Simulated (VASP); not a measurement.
# AlCdInS4 in VASP: electric field gradients with PBEsol

Aim: the electric field gradients of AlCdInS4 with PBEsol.

Everything below comes from runs of VASP 6.6.1. Logs are shortened: lines on timing, memory, paths and dates and some standing lists are left out, and cuts for length are marked.

**1. The cell of the first run**

The cell holds a slab with vacuum, 7 atoms: a = 3.793 Å, b = 3.793 Å, c = 24.528 Å, α = 90.00°, β = 90.00°, γ = 120.00°.

**2. Electric field gradients, PBEsol**

Contents of INCAR:

```
PREC = Accurate
ENCUT = 520
EDIFF = 1E-8
ISMEAR = -1
SIGMA = 0.02
LREAL = False
LASPH = True
NELM = 100
ALGO = Normal
ISIF = 2
LWAVE = False
LCHARG = False
LDIPOL = True
IDIPOL = 3
DIPOL = 0.5 0.5 0.506
GGA = PS
LEFG = True
NBANDS = 35
```

Contents of KPOINTS:

```
Automatic mesh
0
Gamma
  12 12 1
```

Contents of POSCAR:

```
AlCdInS4
1.0
    3.7929543676      0.0000000003      0.0000000000
   -1.8964771841      3.2847948376      0.0000000000
    0.0000000000      0.0000000000     24.5280058214
S Al Cd In
4 1 1 1
Direct
    0.3333333333      0.6666666667      0.6925692511
    0.0000000000      0.0000000000      0.5675947986
    0.6666666667      0.3333333333      0.4525510884
    0.3333333333      0.6666666667      0.3079392969
    0.0000000000      0.0000000000      0.6556328597
    0.3333333333      0.6666666667      0.5096988869
    0.6666666667      0.3333333333      0.3562118084
```

Potentials or basis: VASP PAW PBE potentials, release 64 (S, Al, Cd, In_d).

Command:

```bash
$ cat potpaw_PBE.64/S/POTCAR potpaw_PBE.64/Al/POTCAR potpaw_PBE.64/Cd/POTCAR potpaw_PBE.64/In_d/POTCAR > POTCAR
$ mpirun -np 1 vasp_std > vasp.out
```

OUTCAR:

```text
PREC = Accurate
   ENCUT = 520
   EDIFF = 1E-8
   ISMEAR = -1
   LREAL = False
   LASPH = True
   NELM = 100
   ISIF = 2
   GGA = PS

 ion  position               nearest neighbor table
   1  0.333  0.667  0.693-   5 2.37   5 2.37   5 2.37
   2  0.000  0.000  0.568-   5 2.16   6 2.61   6 2.61   6 2.61
   3  0.667  0.333  0.453-   7 2.36   6 2.60   6 2.60   6 2.60
   4  0.333  0.667  0.308-   7 2.49   7 2.49   7 2.49
   5  0.000  0.000  0.656-   2 2.16   1 2.37   1 2.37   1 2.37
   6  0.333  0.667  0.510-   3 2.60   3 2.60   3 2.60   2 2.61   2 2.61   2 2.61
   7  0.667  0.333  0.356-   3 2.36   4 2.49   4 2.49   4 2.49

  LATTYP: Found a hexagonal cell.
 ALAT       =     3.7929543676
 C/A-ratio  =     6.4667284244

  Lattice vectors:

 A1 = (   3.7929543676,   0.0000000003,   0.0000000000)
 A2 = (  -1.8964771841,   3.2847948376,   0.0000000000)
 A3 = (   0.0000000000,   0.0000000000,  24.5280058214)

Analysis of symmetry for initial positions (statically):
=====================================================================
 Subroutine PRICEL returns:
 Original cell was already a primitive cell.

 Routine SETGRP: Setting up the symmetry group for a
 hexagonal supercell.

 Subroutine GETGRP returns: Found  6 space group operations
 (whereof  6 operations were pure point group operations)
 out of a pool of 24 trial point group operations.

The static configuration has the point symmetry C_3v.

Analysis of symmetry for dynamics (positions and initial velocities):
=====================================================================
 Subroutine PRICEL returns:
 Original cell was already a primitive cell.

 Routine SETGRP: Setting up the symmetry group for a
 hexagonal supercell.

 Subroutine GETGRP returns: Found  6 space group operations
 (whereof  6 operations were pure point group operations)
 out of a pool of 24 trial point group operations.

The dynamic configuration has the point symmetry C_3v.

[... 165 lines left out ...]
      4     -14.9427      2.00000
      5     -14.9427      2.00000
      6     -14.4063      2.00000
[... 711 lines left out ...]
     34       5.8738      0.00000
     35       6.2164      0.00000

------------------------ aborting loop because EDIFF is reached ----------------------------------------

 vacuum level on the upper side and lower side of the slab       (xc-potential included)        -0.118         0.083

  FORCE on cell =-STRESS in cart. coord.  units (eV):
  Direction    XX          YY          ZZ          XY          YZ          ZX
  --------------------------------------------------------------------------------------
  -------------------------------------------------------------------------------------
  Total        1.6835877      1.6835877      1.2767312     -0.0000000      0.0000000      0.0000000
  in kB        8.8266972      8.8266972      6.6936338     -0.0000000      0.0000000      0.0000000
  external PRESSURE =       8.1156761 kB  Pullay stress =       0.0000000 kB

 VOLUME and BASIS-vectors are now :
 -----------------------------------------------------------------------------
  energy-cutoff  :      520.00
  volume of cell :      305.60
      direct lattice vectors                 reciprocal lattice vectors
     3.792954368  0.000000000  0.000000000     0.263646726  0.152216508  0.000000000
    -1.896477184  3.284794838  0.000000000    -0.000000000  0.304433016  0.000000000
     0.000000000  0.000000000 24.528005821     0.000000000  0.000000000  0.040769723

 POSITION                                       TOTAL-FORCE (eV/Angst)
 -----------------------------------------------------------------------------------
     -0.00000      2.18986     16.98734         0.000000      0.000000      0.080511
      0.00000      0.00000     13.92197        -0.000000      0.000000      0.069165
      1.89648      1.09493     11.10018        -0.000000      0.000000     -0.076310
     -0.00000      2.18986      7.55314        -0.000000      0.000000     -0.070119
      0.00000      0.00000     16.08137        -0.000000      0.000000      0.051998
     -0.00000      2.18986     12.50190         0.000000      0.000000      0.003697
      1.89648      1.09493      8.73717         0.000000     -0.000000     -0.058941
 -----------------------------------------------------------------------------------
    total drift:                                0.000000      0.000000     -0.001348

  FREE ENERGIE OF THE ION-ELECTRON SYSTEM (eV)
  ---------------------------------------------------
  free  energy   TOTEN  =       -30.6348702672 eV

  energy  without entropy=      -30.6348702671  energy(sigma->0) =      -30.63487027

 Electric field gradients (V/A^2)
---------------------------------------------------------------------
 ion       V_xx      V_yy      V_zz      V_xy      V_xz      V_yz
---------------------------------------------------------------------
   1      47.414    47.414   -94.828    -0.000     0.000    -0.000
   2     -31.863   -31.862    63.724     0.001     0.000    -0.000
   3     -62.775   -62.776   125.551    -0.000     0.000    -0.000
   4      20.154    20.154   -40.309    -0.000     0.000    -0.000
   5      12.661    12.660   -25.321    -0.000     0.000    -0.000
   6      -2.300    -2.298     4.598     0.001    -0.000     0.000
   7      53.348    53.351  -106.699     0.002     0.000    -0.000
---------------------------------------------------------------------

 Electric field gradients after diagonalization (V/A^2)
 (convention: |V_zz| > |V_xx| > |V_yy|)
----------------------------------------------------------------------
 ion       V_xx      V_yy      V_zz     asymmetry (V_yy - V_xx)/ V_zz
----------------------------------------------------------------------
   1      47.415    47.414   -94.828       0.000
   2     -31.863   -31.862    63.724       0.000
   3     -62.776   -62.775   125.551       0.000
   4      20.155    20.154   -40.309       0.000
   5      12.661    12.660   -25.321       0.000
   6      -2.301    -2.298     4.598       0.001
   7      53.352    53.347  -106.699       0.000
----------------------------------------------------------------------

           NMR quadrupolar parameters

 Cq : quadrupolar parameter    Cq=e*Q*V_zz/h
 eta: asymmetry parameters     (V_yy - V_xx)/ V_zz
 Q  : nuclear electric quadrupole moment in mb (millibarn)
----------------------------------------------------------------------
 ion       Cq(MHz)       eta       Q (mb)
----------------------------------------------------------------------
   1      -0.229       0.000       1.000
   2       0.154       0.000       1.000
   3       0.304       0.000       1.000
   4      -0.097       0.000       1.000
   5      -0.061       0.000       1.000
   6       0.011       0.001       1.000
   7      -0.258       0.000       1.000
----------------------------------------------------------------------

 vacuum level on the upper side and lower side of the slab         4.623         4.828
```

stdout:

```text
POSCAR found type information on POSCAR S AlCdIn
 POSCAR found :  4 types and       7 ions
 scaLAPACK will be used
 -----------------------------------------------------------------------------
|                                                                             |
|                                                                             |
|     You enforced a specific xc type in the INCAR file but a different       |
|     I HOPE YOU KNOW WHAT YOU ARE DOING!                                     |
|                                                                             |
 -----------------------------------------------------------------------------

 LDA part: xc-table for (Slater+PW92), standard interpolation
 POSCAR, INCAR and KPOINTS ok, starting setup
 FFT: planning ... GRIDC
 FFT: planning ... GRID_SOFT
 FFT: planning ... GRID
 WAVECAR not read
 entering main loop
ion   1

ion   2

ion   3

ion   4

ion   5

ion   6

ion   7
```

It took 6.8 min on 1 thread of AMD EPYC 7R43 (Zen 3), shared host; peak memory 0.49 GiB.

Results:

```yaml
Free_energy: -30.6349 eV
Largest_force: 0.081 eV/Å
Band_gap_on_the_k_mesh: 1.09 eV
Largest_electric_field_gradient_by_atom: S -94.8, +63.7, +125.6, -40.3; Al -25.3; Cd +4.6; In -106.7 V/Å²
```

Forces on the atoms (eV/Å):
```
S    0.000  0.000  0.081
S    0.000  0.000  0.069
S    0.000  0.000 -0.076
S    0.000  0.000 -0.070
Al   0.000  0.000  0.052
Cd   0.000  0.000  0.004
In   0.000  0.000 -0.059
```

Electric field gradients, principal values (V/Å²):
```csv
atom,least,middle,greatest (by size)
1 S,47.414,47.415,-94.828
2 S,-31.862,-31.863,63.724
3 S,-62.775,-62.776,125.551
4 S,20.154,20.155,-40.309
5 Al,12.660,12.661,-25.321
6 Cd,-2.298,-2.301,4.598
7 In,53.347,53.352,-106.699
```

Caveat: without QUAD_EFG the Cq values of the log hold for a quadrupole moment of 1 mb, not for the nuclei; the PAW data sets were made with another functional, which shifts forces and pressure a little; spin-orbit coupling is left out, which moves the levels of the heavy elements.
